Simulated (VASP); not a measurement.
# Si6Ru (Pm-3m) in VASP: notebook

Runs on Si6Ru. Level: PBE. Tasks: single point, relaxation of cell and atoms.

Program: VASP 6.6.1. These are calculated values, not measurements. Logs are shortened: lines on timing, memory, paths and dates and some standing lists are left out, and cuts for length are marked.

### Step 1. The cell of the first run

The structure is cubic, space group Pm-3m (No. 221). Conventional cell: a = 5.701 Å, b = 5.701 Å, c = 5.701 Å, α = 90.00°, β = 90.00°, γ = 90.00°. Si (site symmetry 4mm) has 5 Si at 2.27 to 2.42 Å within 3.0 Å. Ru (site symmetry m-3m) has 24 Si at 4.19 Å and 6 Ru at 5.70 Å within 5.8 Å.

The cell was generated, and may not be a known phase.

### Step 2. Single point, PBE

INCAR reads:

```
SYSTEM = Si6Ru
PREC = Accurate
ENCUT = 500
EDIFF = 1E-6
ISMEAR = 0
SIGMA = 0.2
LREAL = .FALSE.
LASPH = .TRUE.
NELM = 120
ALGO = Normal
ISIF = 2
LWAVE = .FALSE.
LCHARG = .FALSE.
GGA = PE
NBANDS = 28
GGA_COMPAT = .FALSE.
```

KPOINTS reads:

```
Automatic mesh
0
G
  4 4 4
  0 0 0
```

POSCAR reads:

```
Si6Ru
1.0
    5.7013057132      0.0000000000      0.0000000000
    0.0000000000      5.7013057132      0.0000000000
    0.0000000000      0.0000000000      5.7013057132
Si Ru
6 1
Direct
    0.1992729662      0.5000000000      0.5000000000
    0.5000000000      0.1992729662      0.5000000000
    0.8007270338      0.5000000000      0.5000000000
    0.5000000000      0.8007270338      0.5000000000
    0.5000000000      0.5000000000      0.1992729662
    0.5000000000      0.5000000000      0.8007270338
    0.0000000000      0.0000000000      0.0000000000
```

Potentials or basis: VASP PAW PBE potentials, release 64 (Si, Ru_pv).

Launch:

```bash
$ cat potpaw_PBE.64/Si/POTCAR potpaw_PBE.64/Ru_pv/POTCAR > POTCAR
$ mpirun -np 1 vasp_std > vasp.out
```

OUTCAR:

```text
SYSTEM = Si6Ru
   PREC = Accurate
   ENCUT = 500
   EDIFF = 1E-6
   ISMEAR = 0
   LREAL = .FALSE.
   LASPH = .TRUE.
   NELM = 120
   ISIF = 2
   GGA = PE

 ion  position               nearest neighbor table
   1  0.199  0.500  0.500-   3 2.27   2 2.42   4 2.42   5 2.42   6 2.42
   2  0.500  0.199  0.500-   4 2.27   3 2.42   1 2.42   5 2.42   6 2.42
   3  0.801  0.500  0.500-   1 2.27   2 2.42   4 2.42   5 2.42   6 2.42
   4  0.500  0.801  0.500-   2 2.27   1 2.42   3 2.42   5 2.42   6 2.42
   5  0.500  0.500  0.199-   6 2.27   2 2.42   3 2.42   4 2.42   1 2.42
   6  0.500  0.500  0.801-   5 2.27   2 2.42   3 2.42   4 2.42   1 2.42
   7  0.000  0.000  0.000-

  LATTYP: Found a simple cubic cell.
 ALAT       =     5.7013057132

  Lattice vectors:

 A1 = (   5.7013057132,   0.0000000000,   0.0000000000)
 A2 = (   0.0000000000,   5.7013057132,   0.0000000000)
 A3 = (   0.0000000000,   0.0000000000,   5.7013057132)

Analysis of symmetry for initial positions (statically):
=====================================================================
 Subroutine PRICEL returns:
 Original cell was already a primitive cell.

 Routine SETGRP: Setting up the symmetry group for a
 simple cubic supercell.

 Subroutine GETGRP returns: Found 48 space group operations
 (whereof 48 operations were pure point group operations)
 out of a pool of 48 trial point group operations.

The static configuration has the point symmetry O_h .

Analysis of symmetry for dynamics (positions and initial velocities):
=====================================================================
 Subroutine PRICEL returns:
 Original cell was already a primitive cell.

 Routine SETGRP: Setting up the symmetry group for a
 simple cubic supercell.

 Subroutine GETGRP returns: Found 48 space group operations
 (whereof 48 operations were pure point group operations)
 out of a pool of 48 trial point group operations.

The dynamic configuration has the point symmetry O_h .

 Subroutine INISYM returns: Found 48 space group operations
 (whereof 48 operations are pure point group operations),
 and found     1 'primitive' translations

----------------------------------------------------------------------------------------

                                     Primitive cell

  volume of cell :     185.3203

  direct lattice vectors                    reciprocal lattice vectors
     5.701305713  0.000000000  0.000000000     0.175398418  0.000000000  0.000000000
     0.000000000  5.701305713  0.000000000     0.000000000  0.175398418  0.000000000
     0.000000000  0.000000000  5.701305713     0.000000000  0.000000000  0.175398418

  length of vectors
     5.701305713  5.701305713  5.701305713     0.175398418  0.175398418  0.175398418

  position of ions in fractional coordinates (direct lattice)
     0.199272966  0.500000000  0.500000000
     0.500000000  0.199272966  0.500000000
     0.800727034  0.500000000  0.500000000
     0.500000000  0.800727034  0.500000000
     0.500000000  0.500000000  0.199272966
     0.500000000  0.500000000  0.800727034
     0.000000000  0.000000000  0.000000000

  ion indices of the primitive-cell ions
   primitive index   ion index
                 1           1
                 2           2
                 3           3
                 4           4
                 5           5
                 6           6
                 7           7

----------------------------------------------------------------------------------------

 KPOINTS: Automatic mesh

Automatic generation of k-mesh.
 Grid dimensions read from file:
 generate k-points for:    4    4    4

 Generating k-lattice:

  Cartesian coordinates                     Fractional coordinates (reciprocal lattice)
     0.043849604  0.000000000  0.000000000     0.250000000  0.000000000  0.000000000
     0.000000000  0.043849604  0.000000000     0.000000000  0.250000000  0.000000000
     0.000000000  0.000000000  0.043849604     0.000000000  0.000000000  0.250000000

  Length of vectors
     0.043849604  0.043849604  0.043849604

  Shift w.r.t. Gamma in fractional coordinates (k-lattice)
     0.000000000  0.000000000  0.000000000

 Subroutine IBZKPT returns following result:
 ===========================================

 Found     10 irreducible k-points:

 Following reciprocal coordinates:
            Coordinates               Weight
  0.000000  0.000000  0.000000      1.000000
  0.250000  0.000000  0.000000      6.000000
  0.500000  0.000000  0.000000      3.000000
  0.250000  0.250000  0.000000     12.000000
  0.500000  0.250000  0.000000     12.000000
  0.500000  0.500000  0.000000      3.000000
  0.250000  0.250000  0.250000      8.000000
  0.500000  0.250000  0.250000     12.000000
  0.500000  0.500000  0.250000      6.000000
  0.500000  0.500000  0.500000      1.000000
   k-points           NKPTS =     10   k-points in BZ     NKDIM =     10   number of bands    NBANDS=     28
   number of dos      NEDOS =    301   number of ions     NIONS =      7
   total plane-waves  NPLWV =  74088
   dimension x,y,z NGX =    42 NGY =   42 NGZ =   42
   dimension x,y,z NGXF=    84 NGYF=   84 NGZF=   84
   ions per type =               6   1
   NGX,Y,Z   is equivalent  to a cutoff of  12.25, 12.25, 12.25 a.u.
   NGXF,Y,Z  is equivalent  to a cutoff of  24.49, 24.49, 24.49 a.u.
 SYSTEM =  Si6Ru
   PREC   = accura    normal or accurate (medium, high low for compatibility)
   ISTART =      0    job   : 0-new  1-cont  2-samecut
   ICHARG =      2    charge: 1-file 2-atom 10-const
   ISPIN  =      1    spin polarized calculation?
   LNONCOLLINEAR =      F non collinear calculations
   LSORBIT =      F    spin-orbit coupling
   LASPH  =      T    aspherical Exc in radial PAW
   ENCUT  =  500.0 eV  36.75 Ry    6.06 a.u.  10.39 10.39 10.39*2*pi/ulx,y,z
   NELM   =    120;   NELMIN=  2; NELMDL= -5     # of ELM steps
   EDIFF  = 0.1E-05   stopping-criterion for ELM
   LREAL  =      F    real-space projection
[... 7 lines left out ...]
   TEBEG  =    0.0;   TEEND  =   0.0 temperature during run
   PSTRESS=    0.0 pullay stress
   NELECT =      38.0000    total number of electrons
   NUPDOWN=      -1.0000    fix difference up-down
   EMIN   =  10.00;   EMAX   =-10.00  energy-range for DOS
   EFERMI =   0.00;   METHOD = LEGACY
   ISMEAR =     0;   SIGMA  =   0.20  broadening in eV -4-tet -1-fermi 0-gaus
   EFERMI_NEDOS =   21; number of points for ismear=-14 and -15
   IALGO  =     38    algorithm
   IMIX   =      4    mixing-type and parameters
     AMIX     =   0.40;   BMIX     =  1.00
     AMIX_MAG =   1.60;   BMIX_MAG =  1.00
  volume/ion in A,a.u.               =      26.47       178.66
  Fermi-wavevector in a.u.,A,eV,Ry     =   0.965373  1.824290 12.679875  0.931945
  Thomas-Fermi vector in A             =   2.095084
   LORBIT       =      0    0 simple, 1 ext, 2 COOP (PROOUT), +10 PAW based schemes
   GGA     = PE    functional components
   LHFCALC =     F    Hartree Fock is set to
   AEXX    =    0.0000 exact exchange contribution
   IVDW    =     0    specifies the selected vdW correction
   LEPSILON=     F    determine dielectric tensor
   LRPA    =     F    only Hartree local field effects (RPA)
 non-spin polarized calculation
 Gauss-broadening in eV      SIGMA  =   0.20
  energy-cutoff  :      500.00
  volume of cell :      185.32
 maximum number of plane-waves:      4729
 NGX is ok and might be reduce to    42
   NGX = 21   NGY = 21   NGZ = 21

 number of electron      38.0000012 magnetization

 Free energy of the ion-electron system (eV)
  ---------------------------------------------------
  ext. energy  EPLUGINS =         0.00000000
  ---------------------------------------------------
  free energy    TOTEN  =       -29.92944929 eV

  energy without entropy =      -29.63120993  energy(sigma->0) =      -29.78032961

 E-fermi :   3.8935     XC(G=0):  -8.4702

 val. band max:        3.8598584100   @ k =   0.5000   0.5000   0.0000
 cond. band min:       3.9163018970   @ k =   0.2500   0.2500   0.0000
 fundamental gap:      0.0564434869
 Fermi energy:         3.8935441704

 k-point     1 :       0.0000    0.0000    0.0000
  band No.  band energies     occupation
      1     -37.2955      2.00000
      2     -37.2955      2.00000
      3     -37.2955      2.00000
      4      -9.6708      2.00000
      5      -4.1787      2.00000
      6      -4.1787      2.00000
[... 20 lines left out ...]
     27       7.1819      0.00000
     28       8.5236      0.00000

 k-point     2 :       0.2500    0.0000    0.0000
  band No.  band energies     occupation
      1     -37.2955      2.00000
      2     -37.2955      2.00000
      3     -37.2955      2.00000
      4      -9.5781      2.00000
      5      -5.5242      2.00000
      6      -4.1347      2.00000
[... 20 lines left out ...]
     27       7.4807      0.00000
     28       7.6460      0.00000

 k-point     3 :       0.5000    0.0000    0.0000
  band No.  band energies     occupation
      1     -37.2956      2.00000
      2     -37.2955      2.00000
      3     -37.2955      2.00000
      4      -9.4726      2.00000
      5      -6.1001      2.00000
      6      -4.0882      2.00000
[... 20 lines left out ...]
     27       7.4997      0.00000
     28       7.7706      0.00000

 k-point     4 :       0.2500    0.2500    0.0000
  band No.  band energies     occupation
      1     -37.2955      2.00000
      2     -37.2955      2.00000
      3     -37.2955      2.00000
      4      -9.4823      2.00000
      5      -5.5550      2.00000
      6      -5.4118      2.00000
[... 144 lines left out ...]
     27       7.1104      0.00000
     28       7.1176      0.00000

 k-point     9 :       0.5000    0.5000    0.2500
  band No.  band energies     occupation
      1     -37.2955      2.00000
      2     -37.2955      2.00000
      3     -37.2955      2.00000
      4      -9.1470      2.00000
      5      -6.0151      2.00000
      6      -6.0151      2.00000
[... 20 lines left out ...]
     27       7.1162      0.00000
     28       7.1162      0.00000

 k-point    10 :       0.5000    0.5000    0.5000
  band No.  band energies     occupation
      1     -37.2955      2.00000
      2     -37.2955      2.00000
      3     -37.2955      2.00000
      4      -9.0169      2.00000
      5      -5.9894      2.00000
      6      -5.9894      2.00000
[... 20 lines left out ...]
     27       6.5385      0.00000
     28       6.5385      0.00000

------------------------ aborting loop because EDIFF is reached ----------------------------------------

  FORCE on cell =-STRESS in cart. coord.  units (eV):
  Direction    XX          YY          ZZ          XY          YZ          ZX
  --------------------------------------------------------------------------------------
  -------------------------------------------------------------------------------------
  Total        0.2157942      0.2157942      0.2157942     -0.0000000     -0.0000000      0.0000000
  in kB        1.8656378      1.8656378      1.8656378     -0.0000000     -0.0000000      0.0000000
  external PRESSURE =       1.8656378 kB  Pullay stress =       0.0000000 kB

 VOLUME and BASIS-vectors are now :
 -----------------------------------------------------------------------------
  energy-cutoff  :      500.00
  volume of cell :      185.32
      direct lattice vectors                 reciprocal lattice vectors
     5.701305713  0.000000000  0.000000000     0.175398418  0.000000000  0.000000000
     0.000000000  5.701305713  0.000000000     0.000000000  0.175398418  0.000000000
     0.000000000  0.000000000  5.701305713     0.000000000  0.000000000  0.175398418

 POSITION                                       TOTAL-FORCE (eV/Angst)
 -----------------------------------------------------------------------------------
      1.13612      2.85065      2.85065         0.009279     -0.000000     -0.000000
      2.85065      1.13612      2.85065        -0.000000      0.009279     -0.000000
      4.56519      2.85065      2.85065        -0.009279      0.000000      0.000000
      2.85065      4.56519      2.85065         0.000000     -0.009279     -0.000000
      2.85065      2.85065      1.13612        -0.000000     -0.000000      0.009279
      2.85065      2.85065      4.56519        -0.000000      0.000000     -0.009279
      0.00000      0.00000      0.00000         0.000000     -0.000000      0.000000
 -----------------------------------------------------------------------------------
    total drift:                               -0.000000      0.000000      0.000000

  FREE ENERGIE OF THE ION-ELECTRON SYSTEM (eV)
  ---------------------------------------------------
  free  energy   TOTEN  =       -29.9294492943 eV

  energy  without entropy=      -29.6312099318  energy(sigma->0) =      -29.78032961
```

Run time: 53 s. Hardware: 1 thread of Intel Xeon 8481C, shared host; peak memory 0.26 GiB.

What came out:

- Free energy: -29.9294 eV
- Pressure: 0.2 GPa
- Largest force: 0.009 eV/Å
- Band gap on the k mesh: zero (bands 19 and 20 overlap by 0.23 eV)

Forces in eV/Å, atoms in the order of the input:
```
Si   0.009  0.000  0.000
Si   0.000  0.009  0.000
Si  -0.009  0.000  0.000
Si   0.000 -0.009  0.000
Si   0.000  0.000  0.009
Si   0.000  0.000 -0.009
Ru   0.000  0.000  0.000
```

Levels at points of the mesh, in eV from the Fermi level:
```csv
k point,band 17,band 18,band 19,band 20,band 21,band 22,band 23,band 24
"(0.00, 0.00, 0.00)",-0.24,-0.24,-0.10,-0.10,-0.10,0.10,0.56,0.56
"(0.50, 0.00, 0.00)",-0.56,-0.56,-0.23,-0.10,0.35,0.61,0.61,2.41
"(0.50, 0.50, 0.00)",-0.40,-0.16,-0.13,-0.03,-0.03,0.06,1.06,2.26
"(0.50, 0.50, 0.50)",-0.17,-0.17,-0.17,-0.09,-0.09,-0.08,2.18,2.18
```

(Continued in part 2 of 3.)

The gap in the log of VASP goes by the Fermi energy; the results here count the filled bands.